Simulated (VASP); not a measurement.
# LuSe in VASP: further runs

LuSe is run at these levels: PBEsol; tasks: single point.

All numbers are computed with VASP 6.6.1; they aren't measurements. Logs are shortened: lines on timing, memory, paths and dates and some standing lists are left out, and cuts for length are marked.

## Step 1: The cell of the first run

The structure is tetragonal, space group I4/mmm (No. 139). Conventional cell: a = 3.943 Å, b = 3.943 Å, c = 5.688 Å, α = 90.00°, β = 90.00°, γ = 90.00°. Lu (site symmetry 4/mmm) has 6 Se at 2.79 to 2.84 Å within 3.7 Å. Within 3.7 Å of Se (site symmetry 4/mmm) lie 6 Lu at 2.79 to 2.84 Å.

## Step 2: Single point, PBEsol (zz strain of +2 %)

The input, INCAR:

```
SYSTEM = LuSe
PREC = Accurate
ENCUT = 600
EDIFF = 1E-6
ISMEAR = -1
SIGMA = 0.02
LREAL = .False.
LASPH = .True.
NELM = 120
ALGO = Normal
ISIF = 2
LWAVE = .False.
LCHARG = .True.
GGA = PS
LELF = .True.
LVHAR = .True.
NBANDS = 22
GGA_COMPAT = .False.
```

The input, KPOINTS:

```
Automatic mesh
0
Gamma
  9 9 9
  0 0 0
```

The input, POSCAR:

```
LuSe
1.0
    0.0000000000      2.7880000000      2.8437600000
    2.7880000000      0.0000000000      2.8437600000
    2.7880000000      2.7880000000      0.0000000000
Lu Se
1 1
Direct
    0.0000000000      0.0000000000      0.0000000000
    0.5000000000      0.5000000000      0.5000000000
```

Potentials or basis: VASP PAW PBE potentials, release 64 (Lu, Se).

Command:

```bash
$ cat potpaw_PBE.64/Lu/POTCAR potpaw_PBE.64/Se/POTCAR > POTCAR
$ mpirun -np 1 vasp_std > vasp.out
```

OUTCAR:

```text
SYSTEM = LuSe
   PREC = Accurate
   ENCUT = 600
   EDIFF = 1E-6
   ISMEAR = -1
   LREAL = .False.
   LASPH = .True.
   NELM = 120
   ISIF = 2
   GGA = PS

 ion  position               nearest neighbor table
   1  0.000  0.000  0.000-   2 2.79   2 2.79   2 2.79   2 2.79   2 2.84   2 2.84
   2  0.500  0.500  0.500-   1 2.79   1 2.79   1 2.79   1 2.79   1 2.84   1 2.84

  LATTYP: Found a body centered tetragonal cell.
 ALAT       =     3.9428274119
 C/A-ratio  =     1.4424978336

  Lattice vectors:

 A1 = (  -2.7880000000,   0.0000000000,   2.8437600000)
 A2 = (   2.7880000000,   0.0000000000,   2.8437600000)
 A3 = (   0.0000000000,   2.7880000000,  -2.8437600000)

Analysis of symmetry for initial positions (statically):
=====================================================================
 Subroutine PRICEL returns:
 Original cell was already a primitive cell.

 Routine SETGRP: Setting up the symmetry group for a
 body centered tetragonal supercell.

 Subroutine GETGRP returns: Found 16 space group operations
 (whereof 16 operations were pure point group operations)
 out of a pool of 16 trial point group operations.

The static configuration has the point symmetry D_4h.

Analysis of symmetry for dynamics (positions and initial velocities):
=====================================================================
 Subroutine PRICEL returns:
 Original cell was already a primitive cell.

 Routine SETGRP: Setting up the symmetry group for a
 body centered tetragonal supercell.

 Subroutine GETGRP returns: Found 16 space group operations
 (whereof 16 operations were pure point group operations)
 out of a pool of 16 trial point group operations.

The dynamic configuration has the point symmetry D_4h.

 Subroutine INISYM returns: Found 16 space group operations
 (whereof 16 operations are pure point group operations),
 and found     1 'primitive' translations

----------------------------------------------------------------------------------------

                                     Primitive cell

  volume of cell :      44.2088

  direct lattice vectors                    reciprocal lattice vectors
     0.000000000  2.788000000  2.843760000    -0.179340029  0.179340029  0.175823558
     2.788000000  0.000000000  2.843760000     0.179340029 -0.179340029  0.175823558
     2.788000000  2.788000000  0.000000000     0.179340029  0.179340029 -0.175823558

  length of vectors
     3.982450871  3.982450871  3.942827412     0.308609162  0.308609162  0.308609162

  position of ions in fractional coordinates (direct lattice)
     0.000000000  0.000000000  0.000000000
     0.500000000  0.500000000  0.500000000

  ion indices of the primitive-cell ions
   primitive index   ion index
                 1           1
                 2           2

----------------------------------------------------------------------------------------

 KPOINTS: Automatic mesh

Automatic generation of k-mesh.
 Grid dimensions read from file:
 generate k-points for:    9    9    9

 Generating k-lattice:

  Cartesian coordinates                     Fractional coordinates (reciprocal lattice)
    -0.019926670  0.019926670  0.019535951     0.111111111  0.000000000  0.000000000
     0.019926670 -0.019926670  0.019535951     0.000000000  0.111111111  0.000000000
     0.019926670  0.019926670 -0.019535951     0.000000000  0.000000000  0.111111111

  Length of vectors
     0.034289907  0.034289907  0.034289907

  Shift w.r.t. Gamma in fractional coordinates (k-lattice)
     0.000000000  0.000000000  0.000000000

 Subroutine IBZKPT returns following result:
 ===========================================

 Found     75 irreducible k-points:

 Following reciprocal coordinates:
            Coordinates               Weight
  0.000000  0.000000  0.000000      1.000000
  0.111111 -0.000000  0.000000      8.000000
  0.222222 -0.000000  0.000000      8.000000
  0.333333 -0.000000  0.000000      8.000000
  0.444444 -0.000000  0.000000      8.000000
  0.111111  0.111111  0.000000      2.000000
[... 16 lines left out ...]
 -0.333333  0.333333  0.000000      4.000000
  0.444444  0.444444  0.000000      2.000000
 [... further k-points ...]
   k-points           NKPTS =     75   k-points in BZ     NKDIM =     75   number of bands    NBANDS=     22
   number of dos      NEDOS =    301   number of ions     NIONS =      2
   total plane-waves  NPLWV =  32768
   dimension x,y,z NGX =    32 NGY =   32 NGZ =   32
   dimension x,y,z NGXF=    64 NGYF=   64 NGZF=   64
   ions per type =               1   1
   NGX,Y,Z   is equivalent  to a cutoff of  13.36, 13.36, 13.49 a.u.
   NGXF,Y,Z  is equivalent  to a cutoff of  26.72, 26.72, 26.99 a.u.
 SYSTEM =  LuSe
   PREC   = accura    normal or accurate (medium, high low for compatibility)
   ISTART =      0    job   : 0-new  1-cont  2-samecut
   ICHARG =      2    charge: 1-file 2-atom 10-const
   ISPIN  =      1    spin polarized calculation?
[... 33 lines left out ...]
   IVDW    =     0    specifies the selected vdW correction
   LEPSILON=     F    determine dielectric tensor
   LRPA    =     F    only Hartree local field effects (RPA)
 non-spin polarized calculation
  energy-cutoff  :      600.00
  volume of cell :       44.21
 maximum number of plane-waves:      1495
   NGX = 15   NGY = 15   NGZ = 15

 number of electron      30.9999998 magnetization

 Free energy of the ion-electron system (eV)
  ---------------------------------------------------
  ext. energy  EPLUGINS =         0.00000000
  ---------------------------------------------------
  free energy    TOTEN  =       -12.02346795 eV

  energy without entropy =      -12.02180639  energy(sigma->0) =      -12.02263717

 E-fermi :   5.6287     XC(G=0): -11.1480

 val. band max:        5.6173662496   @ k =   0.2222  -0.0000   0.0000
 cond. band min:       5.6444099489   @ k =   0.0000   0.0000   0.0000
 fundamental gap:      0.0270436993
 Fermi energy:         5.6287145119

 k-point     1 :       0.0000    0.0000    0.0000
  band No.  band energies     occupation
      1     -51.7788      2.00000
      2     -22.4440      2.00000
      3     -22.4397      2.00000
      4     -22.4397      2.00000
      5     -10.1723      2.00000
      6      -0.6462      2.00000
[... 14 lines left out ...]
     21       6.3329      0.00000
     22      12.0835      0.00000

 k-point     2 :       0.1111   -0.0000    0.0000
  band No.  band energies     occupation
      1     -51.7783      2.00000
      2     -22.4627      2.00000
      3     -22.4445      2.00000
      4     -22.4410      2.00000
      5     -10.0480      2.00000
      6      -0.6691      2.00000
[... 14 lines left out ...]
     21       6.9680      0.00000
     22      12.6329      0.00000

 k-point     3 :       0.2222   -0.0000    0.0000
  band No.  band energies     occupation
      1     -51.7769      2.00000
      2     -22.5162      2.00000
      3     -22.4496      2.00000
      4     -22.4442      2.00000
      5      -9.7141      2.00000
      6      -0.7920      2.00000
[... 14 lines left out ...]
     21       8.5896      0.00000
     22      13.2831      0.00000

 k-point     4 :       0.3333   -0.0000    0.0000
  band No.  band energies     occupation
      1     -51.7754      2.00000
      2     -22.5759      2.00000
      3     -22.4553      2.00000
      4     -22.4478      2.00000
      5      -9.2901      2.00000
      6      -1.3651      2.00000
[... 14 lines left out ...]
     21      10.0222      0.00000
     22      12.6240      0.00000

 k-point     5 :       0.4444   -0.0000    0.0000
  band No.  band energies     occupation
      1     -51.7744      2.00000
      2     -22.6143      2.00000
      3     -22.4590      2.00000
      4     -22.4501      2.00000
      5      -8.9773      2.00000
      6      -1.9920      2.00000
[... 417 lines left out ...]
 k-point    22 :      -0.4444    0.3333    0.0000
  band No.  band energies     occupation
      1     -51.7732      2.00000
      2     -22.5656      2.00000
      3     -22.5209      2.00000
      4     -22.4785      2.00000
      5      -9.1540      2.00000
      6      -0.7770      2.00000
[... 14 lines left out ...]
     21       9.6701      0.00000
     22      12.6892      0.00000

 k-point    23 :      -0.3333    0.3333    0.0000
  band No.  band energies     occupation
      1     -51.7733      2.00000
      2     -22.5573      2.00000
      3     -22.5405      2.00000
      4     -22.4676      2.00000
      5      -9.0445      2.00000
      6      -1.0426      2.00000
[... 14 lines left out ...]
     21      10.5289      0.00000
     22      12.6608      0.00000

 k-point    24 :       0.4444    0.4444    0.0000
  band No.  band energies     occupation
      1     -51.7733      2.00000
      2     -22.5766      2.00000
      3     -22.4906      2.00000
      4     -22.4906      2.00000
      5      -9.3266      2.00000
      6      -0.6211      2.00000
[... 14 lines left out ...]
     21       9.5833      0.00000
     22      13.6567      0.00000

 [... further k-points ...]

------------------------ aborting loop because EDIFF is reached ----------------------------------------

  FORCE on cell =-STRESS in cart. coord.  units (eV):
  Direction    XX          YY          ZZ          XY          YZ          ZX
  --------------------------------------------------------------------------------------
  -------------------------------------------------------------------------------------
  Total       -0.3376190     -0.3376190     -1.2516951      0.0000000     -0.0000000      0.0000000
  in kB      -12.2357035    -12.2357035    -45.3628852      0.0000000     -0.0000000      0.0000000
  external PRESSURE =     -23.2780974 kB  Pullay stress =       0.0000000 kB

 VOLUME and BASIS-vectors are now :
 -----------------------------------------------------------------------------
  energy-cutoff  :      600.00
  volume of cell :       44.21
      direct lattice vectors                 reciprocal lattice vectors
     0.000000000  2.788000000  2.843760000    -0.179340029  0.179340029  0.175823558
     2.788000000  0.000000000  2.843760000     0.179340029 -0.179340029  0.175823558
     2.788000000  2.788000000  0.000000000     0.179340029  0.179340029 -0.175823558

 POSITION                                       TOTAL-FORCE (eV/Angst)
 -----------------------------------------------------------------------------------
      0.00000      0.00000      0.00000         0.000000      0.000000      0.000000
      2.78800      2.78800      2.84376        -0.000000     -0.000000      0.000000
 -----------------------------------------------------------------------------------
    total drift:                                0.000000     -0.000000     -0.000000

  FREE ENERGIE OF THE ION-ELECTRON SYSTEM (eV)
  ---------------------------------------------------
  free  energy   TOTEN  =       -12.0234679530 eV

  energy  without entropy=      -12.0218063919  energy(sigma->0) =      -12.02263717
```

Run time: 51 s. Hardware: 1 thread of Intel Xeon 8481C, shared host; peak memory 0.25 GiB.

What came out:

```yaml
Free_energy: -12.0235 eV
Pressure: -2.3 GPa
Band_gap_on_the_k_mesh: zero (an odd number of electrons rules out a gap without spin polarisation)
```

Caveat: the cell differs from its parent crystal (zz strain of +2 %); the PAW data sets were made with another functional, which shifts forces and pressure a little; spin-orbit coupling is left out, which moves the levels of the heavy elements; an odd number of electrons without spin polarisation forces a metal; a magnetic or distorted state may lie lower.

## Step 3: Single point, PBEsol (zz strain of -1 %)

The input, INCAR:

```
SYSTEM = LuSe
  PREC = Accurate
  ENCUT = 520
  EDIFF = 1E-6
  ISMEAR = -1
  SIGMA = 0.02
  LREAL = .False.
  LASPH = .True.
  NELM = 100
  ALGO = Normal
  ISIF = 2
  LWAVE = .False.
  LCHARG = .False.
  GGA = PS
  NBANDS = 22
```

The input, KPOINTS:

```
regular mesh
0
Gamma
  9 9 9
  0 0 0
```

The input, POSCAR:

```
LuSe
1.0
    0.0000000000      2.7880000000      2.7601200000
    2.7880000000      0.0000000000      2.7601200000
    2.7880000000      2.7880000000      0.0000000000
Lu Se
1 1
Direct
    0.0000000000      0.0000000000      0.0000000000
    0.5000000000      0.5000000000      0.5000000000
```

Potentials or basis: VASP PAW PBE potentials, release 64 (Lu, Se).

Command:

```bash
$ cat potpaw_PBE.64/Lu/POTCAR potpaw_PBE.64/Se/POTCAR > POTCAR
$ mpirun -np 1 vasp_std > vasp.out
```

Wall time 46 s (1 thread of Intel Xeon 8481C, shared host); peak memory 0.23 GiB.

It converged, with:

| Property | Result |
| --- | --- |
| Free energy | -12.0363 eV |
| Pressure | 0.1 GPa |
| Band gap on the k mesh | zero (an odd number of electrons rules out a gap without spin polarisation) |

Stress tensor (GPa, compression positive):
```
-0.50  0.00  0.00
 0.00 -0.50  0.00
 0.00  0.00  1.42
```

Levels at points of the mesh, in eV from the Fermi level:
```csv
k point,band 14,band 15,band 16,band 17,band 18,band 19
"(0.00, 0.00, 0.00)",-2.94,-2.91,-0.30,-0.30,-0.21,0.28
```

Caveat: the cell differs from its parent crystal (zz strain of -1 %); the PAW data sets were made with another functional, which shifts forces and pressure a little; spin-orbit coupling is left out, which moves the levels of the heavy elements; an odd number of electrons without spin polarisation forces a metal; a magnetic or distorted state may lie lower.

## Step 4: Single point, PBEsol (equal xx and yy strain of -2 %)

The input, INCAR:

```
PREC = Accurate
ENCUT = 600
EDIFF = 1E-6
ISMEAR = -1
SIGMA = 0.02
LREAL = F
LASPH = T
NELM = 120
ALGO = Normal
ISIF = 2
LWAVE = F
LCHARG = F
GGA = PS
NBANDS = 22
GGA_COMPAT = F
```

The input, KPOINTS:

```
Automatic mesh
0
Gamma
  9 9 9
```

The input, POSCAR:

```
LuSe
1.0
    0.0000000000      2.7322400000      2.7880000000
    2.7322400000      0.0000000000      2.7880000000
    2.7322400000      2.7322400000      0.0000000000
Lu Se
1 1
Direct
    0.0000000000      0.0000000000      0.0000000000
    0.5000000000      0.5000000000      0.5000000000
```

Command:

```bash
$ cat potpaw_PBE.64/Lu/POTCAR potpaw_PBE.64/Se/POTCAR > POTCAR
$ mpirun -np 1 vasp_std > vasp.out
```

Run time: 37 s. Hardware: 1 thread of Intel Xeon 8481C, shared host; peak memory 0.25 GiB.

It converged, with:

```
Free energy            : -12.0175 eV
Pressure               : 3.3 GPa
Band gap on the k mesh : zero (an odd number of electrons rules out a gap without spin polarisation)
```

Stress tensor (GPa, compression positive):
```
4.81 0.00 0.00
0.00 4.81 0.00
0.00 0.00 0.25
```

Levels at points of the mesh, in eV from the Fermi level:
```
           k point  band 12  band 13  band 14  band 15  band 16  band 17  band 18  band 19  band 20  band 21
(0.00, 0.00, 0.00)    -5.96    -2.91    -2.85    -2.85    -0.43    -0.24    -0.24     0.36     0.73     0.81
```

Caveat: the cell differs from its parent crystal (equal xx and yy strain of -2 %); the cell stands under pressure; the PAW data sets were made with another functional, which shifts forces and pressure a little; spin-orbit coupling is left out, which moves the levels of the heavy elements; an odd number of electrons without spin polarisation forces a metal; a magnetic or distorted state may lie lower.

## Step 5: Single point, PBEsol (equal xy, yz and zx shear strains of -1 %)

The input, INCAR:

```
PREC     = Accurate       # precision mode
ENCUT    = 520            # plane-wave cutoff, eV
EDIFF    = 1E-6           # SCF threshold, eV
ISMEAR   = -1             # smearing method
SIGMA    = 0.02           # smearing width, eV
LREAL    = False          # projectors in reciprocal space
LASPH    = True           # aspherical terms in the spheres
NELM     = 100            # most SCF steps
ALGO     = Normal         # electronic algorithm
ISIF     = 2              # what is computed and relaxed
LWAVE    = False          # write WAVECAR
LCHARG   = False          # write CHGCAR
GGA      = PS             # functional
NBANDS   = 22             # bands
```

The input, KPOINTS:

```
regular mesh
0
Gamma
  9 9 9
```

The input, POSCAR:

```
LuSe
1.0
   -0.0278800000      2.7740600000      2.7740600000
    2.7740600000     -0.0278800000      2.7740600000
    2.7740600000      2.7740600000     -0.0278800000
Lu Se
1 1
Direct
    0.0000000000      0.0000000000      0.0000000000
    0.5000000000      0.5000000000      0.5000000000
```

Command:

```bash
$ cat potpaw_PBE.64/Lu/POTCAR potpaw_PBE.64/Se/POTCAR > POTCAR
$ mpirun -np 1 vasp_std > vasp.out
```

Run time: 75 s. Hardware: 1 thread of Intel Xeon 8481C, shared host; peak memory 0.24 GiB.

Results (log left out):

| Property | Result |
| --- | --- |
| Free energy | -12.0378 eV |
| Pressure | -0.8 GPa |
| Band gap on the k mesh | zero (an odd number of electrons rules out a gap without spin polarisation) |

Stress tensor (GPa, compression positive):
```
-0.80 -0.05 -0.05
-0.05 -0.80 -0.05
-0.05 -0.05 -0.80
```

Levels at points of the mesh, in eV from the Fermi level:
```csv
k point,band 12,band 13,band 14,band 15,band 16,band 17,band 18,band 19
"(0.00, 0.00, 0.00)",-6.06,-2.97,-2.97,-2.88,-0.31,-0.31,-0.17,0.26
```

Caveat: the cell differs from its parent crystal (equal xy, yz and zx shear strains of -1 %); the PAW data sets were made with another functional, which shifts forces and pressure a little; spin-orbit coupling is left out, which moves the levels of the heavy elements; an odd number of electrons without spin polarisation forces a metal; a magnetic or distorted state may lie lower.

## Step 6: Single point, PBEsol (equal xx and yy strain of +1 %)

The input, INCAR:

```
SYSTEM = LuSe
  PREC = Accurate
  ENCUT = 600
  EDIFF = 1E-6
  ISMEAR = -1
  SIGMA = 0.02
  LREAL = .FALSE.
  LASPH = .TRUE.
  NELM = 120
  ALGO = Normal
  ISIF = 2
  LWAVE = .FALSE.
  LCHARG = .FALSE.
  GGA = PS
  NBANDS = 22
  GGA_COMPAT = .FALSE.
```

The input, KPOINTS:

```
Automatic mesh
0
G
  9 9 9
  0 0 0
```

The input, POSCAR:

```
LuSe
1.0
    0.0000000000      2.8158800000      2.7880000000
    2.8158800000      0.0000000000      2.7880000000
    2.8158800000      2.8158800000      0.0000000000
Lu Se
1 1
Direct
    0.0000000000      0.0000000000      0.0000000000
    0.5000000000      0.5000000000      0.5000000000
```

Potentials or basis: VASP PAW PBE potentials, release 64 (Lu, Se).

Command:

```bash
$ cat potpaw_PBE.64/Lu/POTCAR potpaw_PBE.64/Se/POTCAR > POTCAR
$ mpirun -np 1 vasp_std > vasp.out
```

It took 46 s on 1 thread of Intel Xeon 8481C, shared host; peak memory 0.25 GiB.

Results (log left out):

| Quantity | Value |
| --- | --- |
| Free energy | -12.0278 eV |
| Pressure | -2.4 GPa |
| Band gap on the k mesh | zero (an odd number of electrons rules out a gap without spin polarisation) |

Stress tensor (GPa, compression positive):
```
-2.98  0.00  0.00
 0.00 -2.98  0.00
 0.00  0.00 -1.31
```

Levels at points of the mesh, in eV from the Fermi level:
```
           k point  band 14  band 15  band 16  band 17  band 18  band 19
(0.00, 0.00, 0.00)    -2.98    -2.96    -0.27    -0.27    -0.18     0.06
```

Caveat: the cell differs from its parent crystal (equal xx and yy strain of +1 %); the PAW data sets were made with another functional, which shifts forces and pressure a little; spin-orbit coupling is left out, which moves the levels of the heavy elements; an odd number of electrons without spin polarisation forces a metal; a magnetic or distorted state may lie lower.

## Step 7: Summary

| cell | cutoff (eV) | gap on the mesh (eV) | pressure (GPa) |
| --- | --- | --- | --- |
| a = 3.982, b = 3.982, c = 3.943 Å, angles 60.3, 60.3, 59.3°, 2 atoms | 600 | none | -2.3 |
| a = 3.923, b = 3.923, c = 3.943 Å, angles 59.8, 59.8, 60.3°, 2 atoms | 520 | none | 0.1 |
| a = 3.904, b = 3.904, c = 3.864 Å, angles 60.3, 60.3, 59.3°, 2 atoms | 600 | none | 3.3 |
| a = 3.923 Å, angles 60.7°, 2 atoms | 520 | none | -0.8 |
| a = 3.963, b = 3.963, c = 3.982 Å, angles 59.8, 59.8, 60.3°, 2 atoms | 600 | none | -2.4 |

Alike in all rows: task single point; level PBEsol; potentials or basis VASP PAW PBE potentials, release 64 (Lu, Se); no spin polarisation; k mesh 9 × 9 × 9; smearing fermi-dirac 0.02 eV.

Caveats: the PAW data sets were made with another functional, which shifts forces and pressure a little; spin-orbit coupling is left out, which moves the levels of the heavy elements; an odd number of electrons without spin polarisation forces a metal; a magnetic or distorted state may lie lower; the cell stands under pressure (at least some runs).

Total energies depend on the potentials used, so only differences within one code and one set of settings carry meaning.

The gap in the log of VASP goes by the Fermi energy; the results here count the filled bands.